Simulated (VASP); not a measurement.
**A VASP study of NaB3 (SCAN + D3): structure first, properties next**

What structure does NaB3 take at this level, and what are its properties? The steps: rough relaxation of the start cell, relaxing cell and atoms (SCAN + D3), density, ELF and potential (SCAN + D3), band structure (SCAN + D3), density of states (SCAN + D3) and bands along the symmetry lines (HSE06). The cell is invented: other elements were put on sites of a known structure type. It may not be a known or stable phase. Left out of this account: 1 further run (phonons: its modes failed a check).

Method: SCAN with D3; plane waves and PAW (Na_pv, B), in the first sound run; inputs show where later runs differ, in VASP 6.6.1.

## (1) Set-up

Before any relaxation, the start is as follows. Symmetry: P4/mmm, No. 123, tetragonal system. The conventional cell has a = 3.482 Å, b = 3.482 Å, c = 3.397 Å, α = 90.00°, β = 90.00°, γ = 90.00°. Na has 12 B at 2.43 to 2.46 Å nearest. B has 4 Na at 2.43 Å and 8 B at 2.43 to 2.46 Å nearest. Nearest to B lie 8 B at 2.43 Å and 4 Na at 2.46 Å. Farther neighbours are not listed.

## (2) Rough relaxation of the start cell

The start is only an estimate, so a cheap relaxation brings it near a minimum before any careful run. SCAN adds the kinetic-energy density; it is numerically more delicate than r2SCAN. A dispersion term adds the long-range attraction that semilocal functionals lack. D3 makes the C6 coefficients depend on coordination; zero damping switches the term off at short range.

INCAR reads:

```
SYSTEM = NaB3
PREC = Normal
ENCUT = 420
EDIFF = 1E-05
NELM = 60
ISMEAR = -1
SIGMA = 0.05
LREAL = .FALSE.
ALGO = Normal
METAGGA = SCAN
IVDW = 11
LASPH = .TRUE.
NBANDS = 14
LORBIT = 11
LWAVE = .FALSE.
LCHARG = .FALSE.
KPAR = 2
IBRION = 2
NSW = 40
ISIF = 3
EDIFFG = -0.04
```

POSCAR reads:

```
NaB3
1.0
    3.4824699000      0.0000000000      0.0000000000
    0.0000000000      3.4824699000      0.0000000000
    0.0000000000      0.0000000000      3.3972046100
Na B
1 3
Direct
    0.0000000000      0.0000000000      0.0000000000
    0.0000000000      0.5000000000      0.5000000000
    0.5000000000      0.0000000000      0.5000000000
    0.5000000000      0.5000000000      0.0000000000
```

KPOINTS reads:

```
Automatic mesh
0
Gamma
5 5 5
0 0 0
```

The projector-augmented-wave data sets are Na_pv and B (PBE family, release 64).

On the command line:

```sh
> mpirun -np 2 vasp_std
```

What it wrote:

```text
[banner, memory and clock lines left out]
running    2 mpi-ranks, on    1 nodes
 distrk:  each k-point on    1 cores,    2 groups
 distr:  one band on    1 cores,    1 groups

 POSCAR found type information on POSCAR NaB
 POSCAR found :  2 types and       4 ions
|                                                                             |
|               ----> ADVICE to this user running VASP <----                  |
|                                                                             |
|     You enforced a specific xc type in the INCAR file but a different       |
|     [... a line on the potential file left out ...]
|     I HOPE YOU KNOW WHAT YOU ARE DOING!                                     |
|                                                                             |

 LDA part: xc-table for (None), standard interpolation
 POSCAR, INCAR and KPOINTS ok, starting setup
 FFT: planning ... GRIDC
 FFT: planning ... GRID_SOFT
 FFT: planning ... GRID
 WAVECAR not read
 entering main loop
       N       E                     dE             d eps       ncg     rms          rms(c)
DAV:   1     0.621800065269E+02    0.62180E+02   -0.71717E+03   512   0.105E+03
DAV:   2    -0.175769552055E+02   -0.79757E+02   -0.73934E+02   606   0.263E+02
DAV:   3    -0.206667785912E+02   -0.30898E+01   -0.30349E+01   630   0.479E+01
DAV:   4    -0.207077177960E+02   -0.40939E-01   -0.40824E-01   578   0.558E+00
DAV:   5    -0.207085050826E+02   -0.78729E-03   -0.78669E-03   696   0.683E-01    0.184E+00
DAV:   6    -0.187011451369E+02    0.20074E+01   -0.35437E-01   516   0.672E+00    0.117E+00
DAV:   7    -0.187327136213E+02   -0.31568E-01   -0.85161E-02   540   0.377E+00    0.154E-01
DAV:   8    -0.187348110278E+02   -0.20974E-02   -0.47106E-03   684   0.693E-01    0.108E-01
DAV:   9    -0.187350590253E+02   -0.24800E-03   -0.13394E-03   552   0.608E-01    0.372E-02
DAV:  10    -0.187350674110E+02   -0.83857E-05   -0.13011E-04   600   0.125E-01    0.106E-02
DAV:  11    -0.187350827504E+02   -0.15339E-04   -0.24425E-05   600   0.921E-02    0.214E-03
DAV:  12    -0.187350820865E+02    0.66388E-06   -0.21228E-06   330   0.153E-02
   1 F= -.18911511E+02 E0= -.18906298E+02  d E =-.189115E+02
 curvature:   0.00 expect dE= 0.000E+00 dE for cont linesearch  0.000E+00
 trial: gam= 0.00000 g(F)=  0.000E+00 g(S)=  0.377E+00 ort = 0.000E+00 (trialstep = 0.100E+01)
 search vector abs. value=  0.377E+00
 bond charge predicted
       N       E                     dE             d eps       ncg     rms          rms(c)
DAV:   1    -0.194295430388E+02   -0.69446E+00   -0.17296E+01   612   0.714E+01    0.516E+00
DAV:   2    -0.191180216186E+02    0.31152E+00   -0.53905E-01   630   0.163E+01    0.275E+00
DAV:   3    -0.189851974668E+02    0.13282E+00   -0.18291E-01   636   0.105E+01    0.274E-01
DAV:   4    -0.189814477060E+02    0.37498E-02   -0.16842E-02   624   0.202E+00    0.438E-02
DAV:   5    -0.189814911149E+02   -0.43409E-04   -0.67814E-04   648   0.422E-01    0.207E-02
DAV:   6    -0.189815049681E+02   -0.13853E-04   -0.31537E-05   570   0.562E-02    0.612E-03
DAV:   7    -0.189815034871E+02    0.14810E-05   -0.28333E-06   360   0.181E-02
   2 F= -.19179653E+02 E0= -.19176124E+02  d E =-.268141E+00
[...]
3 F= -.19200028E+02 E0= -.19196446E+02  d E =-.288517E+00
[...]
4 F= -.19199988E+02 E0= -.19196387E+02  d E =-.288477E+00
[...]
5 F= -.19200253E+02 E0= -.19196660E+02  d E =-.288742E+00
 curvature:  -0.36 expect dE=-0.178E-02 dE for cont linesearch -0.478E-05
 ZBRENT: accuracy reached
 trial: gam= 0.00711 g(F)=  0.524E-66 g(S)=  0.491E-02 ort = 0.223E-02 (trialstep = 0.106E+01)
 search vector abs. value=  0.496E-02
 bond charge predicted
       N       E                     dE             d eps       ncg     rms          rms(c)
DAV:   1    -0.189985737032E+02   -0.39332E-02   -0.12538E-01   594   0.369E+00    0.330E-01
DAV:   2    -0.189978042115E+02    0.76949E-03   -0.23828E-03   600   0.436E-01    0.205E-01
DAV:   3    -0.189972921913E+02    0.51202E-03   -0.20497E-04   600   0.195E-01    0.911E-03
DAV:   4    -0.189972928600E+02   -0.66877E-06   -0.74656E-06   446   0.292E-02
   6 F= -.19202863E+02 E0= -.19199146E+02  d E =-.261026E-02
 trial-energy change:   -0.002610  1 .order   -0.002514   -0.005224    0.000197
 step:   1.0265(harm=  1.0229)  dis= 0.00000  next Energy=   -19.202867 (dE=-0.261E-02)
 reached required accuracy - stopping structural energy minimisation
```

Wall time 37 s (2 MPI ranks of Intel Xeon Platinum 8488C (Sapphire Rapids), shared host); peak memory 0.24 GiB.

The logs omit lines about the potential files and the build; timing stands in the text.

OUTCAR, selected parts (step 2):

```text
ion  position               nearest neighbor table
   1  0.000  0.000  0.000-   2 2.43   3 2.43   2 2.43   3 2.43   2 2.43   2 2.43   3 2.43   3 2.43
                             4 2.46   4 2.46   4 2.46   4 2.46
   2  0.000  0.500  0.500-   1 2.43   1 2.43   1 2.43   1 2.43
   3  0.500  0.000  0.500-   1 2.43   1 2.43   1 2.43   1 2.43
   4  0.500  0.500  0.000-   1 2.46   1 2.46   1 2.46   1 2.46

  LATTYP: Found a simple tetragonal cell.
 ALAT       =     3.4824699000
 C/A-ratio  =     0.9755158573

 Subroutine GETGRP returns: Found 16 space group operations
 (whereof 16 operations were pure point group operations)

The static configuration has the point symmetry D_4h.

 Found     18 irreducible k-points:

   k-points           NKPTS =     18   k-points in BZ     NKDIM =     18   number of bands    NBANDS=     14

   dimension x,y,z NGX =    18 NGY =   18 NGZ =   18
   dimension x,y,z NGXF=    36 NGYF=   36 NGZF=   36

   ENCUT  =  420.0 eV  30.87 Ry    5.56 a.u.   5.82  5.82  5.68*2*pi/ulx,y,z

   NELECT =      16.0000    total number of electrons

 k-points in reciprocal lattice and weights: Automatic mesh
   0.00000000  0.00000000  0.00000000       0.008
   0.20000000  0.00000000  0.00000000       0.032
   0.40000000  0.00000000  0.00000000       0.032
   0.20000000  0.20000000  0.00000000       0.032
   0.40000000  0.20000000  0.00000000       0.064
   0.40000000  0.40000000  0.00000000       0.032
   0.00000000  0.00000000  0.20000000       0.016
   0.20000000  0.00000000  0.20000000       0.064
   0.40000000  0.00000000  0.20000000       0.064
[...]
0.40000000  0.20000000  0.40000000       0.128
   0.40000000  0.40000000  0.40000000       0.064

 Edisp (eV)   -0.20562

 average (electrostatic) potential at core
       1 -47.5064       2 -29.4353       3 -29.4353       4 -29.4380

 E-fermi :   5.4436

 k-point     1 :       0.0000    0.0000    0.0000
  band No.  band energies     occupation
    ...
      5       2.8162      2.00000
      6       2.8208      2.00000
      7       2.8208      2.00000
      8       4.7193      2.00000
      9       4.7243      2.00000
     10      10.8760      0.00000
     11      10.8760      0.00000
     12      10.8760      0.00000
     13      13.3026      0.00000
     14      15.2409      0.00000

 k-point     2 :       0.2000    0.0000    0.0000
  band No.  band energies     occupation
    ...
      4      -7.2728      2.00000
      5       0.0137      2.00000
      6       3.1970      2.00000
      7       3.2016      2.00000
      8       5.0859      1.99844
      9       7.2162      0.00000
     10       9.8130      0.00000
     11       9.8239      0.00000
     12       9.8255      0.00000
     13      13.9034      0.00000
    ...

 k-point     3 :       0.4000    0.0000    0.0000
  band No.  band energies     occupation
    ...
      3     -18.2159      2.00000
      4      -5.8369      2.00000
      5      -3.0143      2.00000
      6       4.1163      2.00000
      7       4.1210      2.00000
      8       6.1616      0.00000
      9       7.8567      0.00000
     10       7.8681      0.00000
     11       7.8711      0.00000
     12       9.3613      0.00000
    ...

 Edisp (eV)   -0.20557

  Total       0.03644     0.03644     0.00604     0.00000     0.00000     0.00000
  in kB       1.65465     1.65465     0.27443     0.00000     0.00000     0.00000
  external pressure =        1.19 kB  Pullay stress =        0.00 kB

  energy-cutoff  :      420.00
  volume of cell :       35.28
      direct lattice vectors                 reciprocal lattice vectors
     3.279622922 -0.000000000  0.000000000     0.304913102  0.000000000  0.000000000
     0.000000000  3.279622922 -0.000000000     0.000000000  0.304913102 -0.000000000
    -0.000000000  0.000000000  3.280410394    -0.000000000  0.000000000  0.304839907

 POSITION                                       TOTAL-FORCE (eV/Angst)
 -----------------------------------------------------------------------------------
     -0.00000      3.27962      3.28041        -0.000000      0.000000      0.000000
     -0.00000      1.63981      1.64021         0.000000     -0.000000      0.000000
      1.63981      0.00000      1.64021         0.000000     -0.000000      0.000000
      1.63981      1.63981      3.28041         0.000000     -0.000000      0.000000
 -----------------------------------------------------------------------------------
    total drift:                                0.000000      0.000000      0.000000

  FREE ENERGIE OF THE ION-ELECTRON SYSTEM (eV)
  ---------------------------------------------------
  free  energy   TOTEN  =       -19.2028634841 eV

  energy  without entropy=      -19.1954293063  energy(sigma->0) =      -19.19914640

 reached required accuracy - stopping structural energy minimisation

 total charge
# of ion       s       p       d       tot
------------------------------------------
    1        0.157   6.147   0.000   6.304
    2        0.706   0.840   0.000   1.546
    3        0.706   0.840   0.000   1.546
    4        0.706   0.840   0.000   1.546
--------------------------------------------------
tot          2.275   8.667   0.000  10.941

[... 3 further parts left out ...]
```

CONTCAR:

```
NaB3
   1.00000000000000
     3.2796229216236248   -0.0000000000000000    0.0000000000000000
     0.0000000000000000    3.2796229216236248   -0.0000000000000000
    -0.0000000000000000    0.0000000000000000    3.2804103936810565
  Na              B
     1     3
Direct
     0.0000000000000000    1.0000000000000000    1.0000000000000000
     0.0000000000000000    0.5000000000000000    0.5000000000000000
     0.5000000000000000    0.0000000000000000    0.5000000000000000
     0.5000000000000000    0.5000000000000000    1.0000000000000000
```

The k-mesh is coarse for a metal. This relaxation is a rough one on cheap settings, only to bring the start near its minimum. The PAW data sets were made with PBE, which is usual practice but a small mismatch for other functionals. After so large a change of volume the plane waves of the start cell no longer fit, so the final stress carries a basis-set error. Dispersion corrections of this kind ignore metallic screening and tend to overbind metals. The run keeps the 16 symmetry operations of its start, so it cannot find a distortion of lower symmetry.

Step by step:

| step | energy less that of the first step (eV) | largest force (eV/Å) | pressure (GPa) | volume (Å³) |
| --- | --- | --- | --- | --- |
| 1 | 0.0000 | 0.0000 | -12.44 | 41.20 |
| 2 | -0.2681 | 0.0000 | -4.11 | 36.61 |
| 3 | -0.2885 | 0.0000 | -0.64 | 35.44 |
| 4 | -0.2885 | 0.0000 | 0.65 | 35.16 |
| 5 | -0.2887 | 0.0000 | 0.14 | 35.28 |
| 6 | -0.2914 | 0.0000 | 0.12 | 35.28 |

| cell as run | before | after | change |
| --- | --- | --- | --- |
| a (Å) | 3.482 | 3.280 | -5.8 % |
| b (Å) | 3.482 | 3.280 | -5.8 % |
| c (Å) | 3.397 | 3.280 | -3.4 % |
| volume (Å³/atom) | 10.30 | 8.82 | -14.4 % |

The relaxed structure:

```xyz
4
Lattice="3.2796 0.0000 0.0000 0.0000 3.2796 0.0000 0.0000 0.0000 3.2804" Properties=species:S:1:pos:R:3 pbc="T T T"
Na    0.0000    0.0000    0.0000
B     0.0000    1.6398    1.6402
B     1.6398    0.0000    1.6402
B     1.6398    1.6398    0.0000
```

Numbers from this step:

```
electrons                       : 16
bands                           : 14
irreducible k-points            : 18
symmetry operations             : 16
free energy (TOTEN)             : -19.20 eV
energy at zero smearing         : -19.20 eV
Fermi energy                    : 5.444 eV
pressure                        : 0.1195 GPa
metallic                        : yes
SCF cycles over all ionic steps : 37
```

It ends with forces that vanish by symmetry and a pressure of 0.12 GPa.

[end of part 1 of 4]

[Lines on the potential files, build, host, timing and source positions are cut from VASP's logs without a mark.]

[Logs are printed without paths, hosts, clocks, repeated set-up lines and the standing remarks that a program may print on its own settings, such as how far it seeks lower states.]

[Hosts, paths, dates, database ids (printed as entryN), source tags and the programs' standing remarks are cut or masked in the printed files.]

[A measured line is paired with the nearest computed mode of its activity, which favours agreement.]

[In band tables of VASP the shares of atoms and orbitals are scaled to a sum of 1 inside the atoms' spheres.]
